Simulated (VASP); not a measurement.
**HfTaNO3 under changes of volume**

One of the cells (10.691 Å³/atom); the others are scaled copies at fixed shape and fractional positions:

```xyz
6
Lattice="3.4950 0.0000 0.0000 0.0000 3.5448 0.0000 0.0000 0.0000 5.1775" Properties=species:S:1:pos:R:3 pbc="T T T"
Ta    1.7475    1.7724    3.9388
Hf    0.0000    0.0000    1.2426
O     0.0000    1.7724    0.2722
O     1.7475    0.0000    2.3039
O     0.0000    1.7724    2.9344
N     1.7475    0.0000    4.8407
```

The cell comes from a database or a generator and needn't be the stable form of this composition.

* Program: VASP 6.6.1
* Functional: PBEsol
* Potentials or basis: VASP PAW PBE potentials, release 64 (Ta_pv, Hf_pv, O, N)
* Cutoff: 520 eV
* k mesh: 8 × 8 × 4
* Occupations: gaussian, width 0.02 eV
* Spin: no spin polarisation

| volume (Å³/atom) | energy over the lowest point (meV/atom) | pressure (GPa) | gap on the mesh (eV) | largest force (eV/Å) |
| --- | --- | --- | --- | --- |
| 10.263 | 17.77 | 13.0 | 1.92 | 0.359 |
| 10.477 | 4.63 | 6.3 | 1.88 | 0.169 |
| 10.691 | 0.00 | 0.3 | 1.85 | 0.016 |
| 10.905 | ? | ? | ? | ? |
| 11.118 | 12.97 | -10.1 | 1.78 | 0.321 |

Task: What does the run at 10.905 Å³/atom give?

Result: Energy over the lowest point 3.04 meV/atom; pressure -5.2 GPa; gap on the mesh 1.82 eV; largest force 0.170 eV/Å.

Worked out: A Birch-Murnaghan fit of order 2 (a polynomial in V^(-2/3)) to the other rows has its minimum at 10.71 Å³/atom with B0 = V·E''(V) = 285 GPa at fixed shape and positions, which overstates the stiffness. It gives 3.04 meV/atom at 10.905 Å³/atom, against the run's 3.04, and -dE/dV = -5.0 GPa, against -5.2. A straight line through the other rows of the gap, of slope -1.73 eV per unit of ln V, gives 1.81 eV, against the run's 1.82.

Energies are extrapolated to zero smearing.

Caveats: the PAW data sets were made with another functional, which shifts forces and pressure a little; spin-orbit coupling is left out, which moves the levels of the heavy elements.

A mesh can miss the band edges.

Time and hardware: 5 timed runs behind this (PBEsol equation of state; inputs of 6 atoms) needed 29 to 36 s of wall time each (median 36 s), on 2 MPI ranks of AMD EPYC 9R45 (Zen 5). Launch command: `mpirun -np 2 vasp_std > vasp.out`. The hosts were shared with other jobs.
